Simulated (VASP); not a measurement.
# Al14SiN16 (a cell with a defect) in VASP: a series of runs, part 2 of 2

VASP 6.6.1. The steps go on from the part before.

## 3. Single point, LDA

File INCAR:

```
PREC     = Accurate       # precision mode
ENCUT    = 520            # plane-wave cutoff, eV
EDIFF    = 1E-6           # SCF threshold, eV
ISMEAR   = -1             # smearing method
SIGMA    = 0.01           # smearing width, eV
LREAL    = Auto         
LASPH    = True           # aspherical terms in the spheres
NELM     = 120            # most SCF steps
ALGO     = Normal         # electronic algorithm
ISIF     = 2              # what is computed and relaxed
LWAVE    = False          # write WAVECAR
LCHARG   = True           # write CHGCAR
LELF     = True           # ELF
LVHAR    = True         
NELECT   = 128.0        
NBANDS   = 84             # bands
GGA_COMPAT= False
```

File KPOINTS:

```
Automatic mesh
0
Gamma
  1 1 1
  0.25 0.25 0.25
```

File POSCAR:

```
Al14SiN16
1.0
    6.2595139100      0.0000000600      0.0000000000
   -3.1297570100      5.4208980300      0.0000000000
    0.0000000000      0.0000000000     10.0348065900
Si N Al
1 16 14
Direct
    0.3195818100      0.3092580800      0.3248223700
    0.3406928100      0.1403496100      0.4466863700
    0.1585342400      0.3443267800      0.1914654500
    0.3285822800      0.1632477200      0.9373328900
    0.1660374000      0.3259413600      0.7102051700
    0.3515291400      0.6320581100      0.4183248400
    0.1505010200      0.8314107600      0.1845091600
    0.3309057000      0.6719433800      0.9430789200
    0.1711099200      0.8198849000      0.6845961500
    0.8173544300      0.1425718200      0.4334348600
    0.6414130900      0.3478242800      0.1985439900
    0.8239822400      0.1732308500      0.9453919600
    0.6689776000      0.3249887700      0.6893929500
    0.8397596700      0.6545241500      0.4396794800
    0.6699409800      0.8468777000      0.1835798900
    0.8264063700      0.6669057800      0.9362796600
    0.6678520300      0.8258810800      0.6901685200
    0.3290214000      0.1613135400      0.7417680000
    0.1646178200      0.3310635400      0.9951029400
    0.3368534200      0.7038545100      0.2382016100
    0.1762300200      0.8015593800      0.4913088100
    0.3311809700      0.6527010000      0.7501771400
    0.1611729300      0.8360320700      1.0025194100
    0.8104464100      0.1750152000      0.2538965100
    0.6781144800      0.3163709200      0.4999311500
    0.8390818300      0.1655483700      0.7493227100
    0.6514275700      0.3341846200      1.0081656200
    0.8378963200      0.6827464400      0.2490497300
    0.6768877600      0.8260678200      0.4960524900
    0.8345627300      0.6597077700      0.7462193200
    0.6658660900      0.8382314100      0.9972370400
```

Potentials or basis: VASP PAW LDA potentials, release 64 (Si, N, Al).

The run is started by

```console
$ cat potpaw_LDA.64/Si/POTCAR potpaw_LDA.64/N/POTCAR potpaw_LDA.64/Al/POTCAR > POTCAR
$ mpirun -np 1 vasp_std > vasp.out
```

OUTCAR:

```text
PREC = Accurate
   ENCUT = 520
   EDIFF = 1E-6
   ISMEAR = -1
   LREAL = Auto
   LASPH = True
   NELM = 120
   ISIF = 2
   NELECT = 128.0

 ion  position               nearest neighbor table
   1  0.320  0.309  0.325-   2 1.66   3 1.75   6 2.14  11 2.29  20 2.57  25 2.83  24 2.95  28 3.00

   2  0.341  0.140  0.447-   1 1.66  21 1.89  25 1.91
   3  0.159  0.344  0.191-   1 1.75  19 1.97  24 1.99  20 2.00
   4  0.329  0.163  0.937-  19 1.89  27 1.89  23 1.89  18 1.96
[... 752 lines left out ...]
  -------------------------------------------------------------------------------------
  Total       -3.0842893     -0.8844214      6.0087141      4.3524487     -4.6589164      6.6874544
  in kB      -14.5125868     -4.1614913     28.2729592     20.4796904    -21.9217211     31.4666537
  external PRESSURE =       3.1996270 kB  Pullay stress =       0.0000000 kB

 VOLUME and BASIS-vectors are now :
 -----------------------------------------------------------------------------
  energy-cutoff  :      520.00
  volume of cell :      340.50
      direct lattice vectors                 reciprocal lattice vectors
     6.259513910  0.000000060  0.000000000     0.159756813  0.092235641  0.000000000
    -3.129757010  5.420898030  0.000000000    -0.000000002  0.184471279  0.000000000
     0.000000000  0.000000000 10.034806590     0.000000000  0.000000000  0.099653141

 POSITION                                       TOTAL-FORCE (eV/Angst)
 -----------------------------------------------------------------------------------
      1.03252      1.67646      3.25953        -0.118206     -0.173486     -0.017721
      1.69331      0.76082      4.48241         0.263759     -0.048884     -0.204295
     -0.08531      1.86656      1.92132        -0.092687      0.125594      0.206273
      1.54584      0.88495      9.40595         0.198294     -0.083519      0.100643
      0.01920      1.76689      7.12677        -0.226023      0.139968      0.192692
      0.22221      3.42632      4.19781         0.278564      0.088199     -0.136640
[... 23 lines left out ...]
      3.15923      3.57621      7.48817         0.136331     -0.095832      0.001919
      1.54454      4.54397     10.00708        -0.113889      0.074422      0.052905
 -----------------------------------------------------------------------------------
    total drift:                                0.001296     -0.004013      0.002533

  FREE ENERGIE OF THE ION-ELECTRON SYSTEM (eV)
  ---------------------------------------------------
  free  energy   TOTEN  =      -238.7524188831 eV

  energy  without entropy=     -238.7524188831  energy(sigma->0) =     -238.75241888
```

stdout:

```text
POSCAR found type information on POSCAR SiN Al
 POSCAR found :  3 types and      31 ions
 scaLAPACK will be used
 LDA part: xc-table for (Slater(with rela. corr.)+CA(PZ))
 , standard interpolation
 POSCAR, INCAR and KPOINTS ok, starting setup
 FFT: planning ... GRIDC
 FFT: planning ... GRID_SOFT
 FFT: planning ... GRID
 WAVECAR not read
 entering main loop
 the old and the new charge density differ
 old charge density:   126.00000 new  128.00000
    0.347E+01
```

It took 6.5 min on 1 thread of Intel Xeon Platinum 8259CL at 2.50GHz (Skylake/Cascade Lake), shared host; peak memory 0.4 GiB.

What came out:

```
Free energy   : -238.7524 eV
Largest force : 0.337 eV/Å
```

Forces on the atoms (eV/Å):
```
Si  -0.118 -0.173 -0.018
N    0.264 -0.049 -0.204
N   -0.093  0.126  0.206
N    0.198 -0.084  0.101
N   -0.226  0.140  0.193
N    0.279  0.088 -0.137
N   -0.057 -0.099 -0.114
N    0.193 -0.113 -0.068
N   -0.142  0.069  0.069
N   -0.129 -0.023 -0.050
N   -0.059  0.326  0.043
N    0.164 -0.131 -0.063
N   -0.174  0.116  0.054
N    0.071 -0.149 -0.133
N   -0.199  0.019 -0.027
N    0.163 -0.073  0.055
N   -0.167  0.087 -0.128
Al   0.131 -0.059  0.017
Al  -0.121  0.061  0.015
Al   0.066 -0.055  0.047
Al  -0.137  0.122  0.022
Al   0.082 -0.099 -0.015
Al  -0.112  0.090  0.008
Al   0.137 -0.087  0.052
Al  -0.041  0.028  0.024
Al   0.131 -0.028 -0.015
Al  -0.128  0.038 -0.071
Al   0.082 -0.083  0.049
Al  -0.081  0.016  0.032
Al   0.136 -0.096  0.002
Al  -0.114  0.074  0.053
```

Caveat: the k points lie up to 1.16 Å⁻¹ apart; the cell carries a net charge on a neutralising background, which shifts energy and pressure; the cell is charged against a uniform background, so pressure and absolute levels hang on convention.

## 4. Single point, r2SCAN

POSCAR is that of step 3.

File INCAR.step1:

```
  PREC = Accurate
  ENCUT = 580
  ISMEAR = -1
  SIGMA = 0.01
  LREAL = Auto
  LASPH = True
  NELM = 120
  NBANDS = 84
  NELECT = 128.0
  GGA = PE
  ALGO = Normal
  EDIFF = 1E-5
  LWAVE = True
  LCHARG = False
  GGA_COMPAT = False
```

File INCAR.step2:

```
  PREC = Accurate
  ENCUT = 580
  EDIFF = 1E-6
  ISMEAR = -1
  SIGMA = 0.01
  LREAL = Auto
  LASPH = True
  NELM = 120
  ALGO = Normal
  ISIF = 2
  LWAVE = False
  LCHARG = False
  METAGGA = R2SCAN
  LMIXTAU = True
  NBANDS = 84
  NELECT = 128.0
  ISTART = 1
  GGA_COMPAT = False
```

KPOINTS is that of step 3.

Potentials or basis: VASP PAW PBE potentials, release 64 (Si, N, Al).

The run is started by

```console
$ cat potpaw_PBE.64/Si/POTCAR potpaw_PBE.64/N/POTCAR potpaw_PBE.64/Al/POTCAR > POTCAR
$ cp INCAR.step1 INCAR
$ mpirun -np 1 vasp_std > vasp.out
$ cp INCAR.step2 INCAR
$ mpirun -np 1 vasp_std > vasp.out
```

OUTCAR:

```text
PREC = Accurate
   ENCUT = 580
   EDIFF = 1E-6
   ISMEAR = -1
   LREAL = Auto
   LASPH = True
   NELM = 120
   ISIF = 2
   METAGGA = R2SCAN
   NELECT = 128.0
   ISTART = 1

 ion  position               nearest neighbor table
   1  0.320  0.309  0.325-   2 1.66   3 1.75   6 2.14  11 2.29  20 2.57  25 2.83  24 2.95  28 3.00

[... 755 lines left out ...]
  -------------------------------------------------------------------------------------
  Total        2.0268290      4.5767639     11.2608267      4.9270930     -4.6784966      6.9098169
  in kB        9.5368915     21.5351666     52.9858618     23.1835795    -22.0138523     32.5129418
  external PRESSURE =      28.0193066 kB  Pullay stress =       0.0000000 kB

 VOLUME and BASIS-vectors are now :
 -----------------------------------------------------------------------------
  energy-cutoff  :      580.00
  volume of cell :      340.50
      direct lattice vectors                 reciprocal lattice vectors
     6.259513910  0.000000060  0.000000000     0.159756813  0.092235641  0.000000000
    -3.129757010  5.420898030  0.000000000    -0.000000002  0.184471279  0.000000000
     0.000000000  0.000000000 10.034806590     0.000000000  0.000000000  0.099653141

 POSITION                                       TOTAL-FORCE (eV/Angst)
 -----------------------------------------------------------------------------------
      1.03252      1.67646      3.25953        -0.110930     -0.176510      0.031226
      1.69331      0.76082      4.48241         0.195656      0.023401     -0.326314
     -0.08531      1.86656      1.92132        -0.068528      0.085886      0.278557
      1.54584      0.88495      9.40595         0.204219     -0.085311      0.154154
      0.01920      1.76689      7.12677        -0.231601      0.141447      0.193223
      0.22221      3.42632      4.19781         0.256493      0.142056     -0.118403
[... 23 lines left out ...]
      3.15923      3.57621      7.48817         0.137730     -0.102657     -0.006405
      1.54454      4.54397     10.00708        -0.130223      0.088095      0.073314
 -----------------------------------------------------------------------------------
    total drift:                                0.006281     -0.002165      0.002247

  FREE ENERGIE OF THE ION-ELECTRON SYSTEM (eV)
  ---------------------------------------------------
  free  energy   TOTEN  =      -280.6778328666 eV

  energy  without entropy=     -280.6778328666  energy(sigma->0) =     -280.67783287
```

Wall time 27 min (1 thread of Intel Xeon Platinum 8259CL at 2.50GHz (Skylake/Cascade Lake), shared host); peak memory 0.58 GiB.

Results:

* Free energy: -280.6778 eV
* Largest force: 0.381 eV/Å

Forces on the atoms (eV/Å):
```
Si  -0.111 -0.177  0.031
N    0.196  0.023 -0.326
N   -0.069  0.086  0.279
N    0.204 -0.085  0.154
N   -0.232  0.141  0.193
N    0.256  0.142 -0.118
N   -0.027 -0.179 -0.148
N    0.219 -0.128 -0.074
N   -0.142  0.064  0.071
N   -0.183 -0.023 -0.037
N   -0.015  0.360  0.016
N    0.187 -0.150 -0.055
N   -0.180  0.121  0.048
N    0.104 -0.129 -0.128
N   -0.241  0.044 -0.044
N    0.165 -0.072  0.067
N   -0.171  0.084 -0.140
Al   0.105 -0.037  0.014
Al  -0.128  0.060  0.002
Al   0.066 -0.105  0.060
Al  -0.193  0.139  0.034
Al   0.079 -0.124 -0.030
Al  -0.118  0.098  0.023
Al   0.164 -0.118  0.098
Al  -0.033  0.011  0.013
Al   0.158 -0.011 -0.032
Al  -0.139  0.036 -0.102
Al   0.127 -0.091  0.028
Al  -0.058  0.034  0.035
Al   0.138 -0.103 -0.006
Al  -0.130  0.088  0.073
```

Caveat: the k points lie up to 1.16 Å⁻¹ apart; the cell carries a net charge on a neutralising background, which shifts energy and pressure; the cell is charged against a uniform background, so pressure and absolute levels hang on convention; the PAW data sets were made with another functional, which shifts forces and pressure a little.
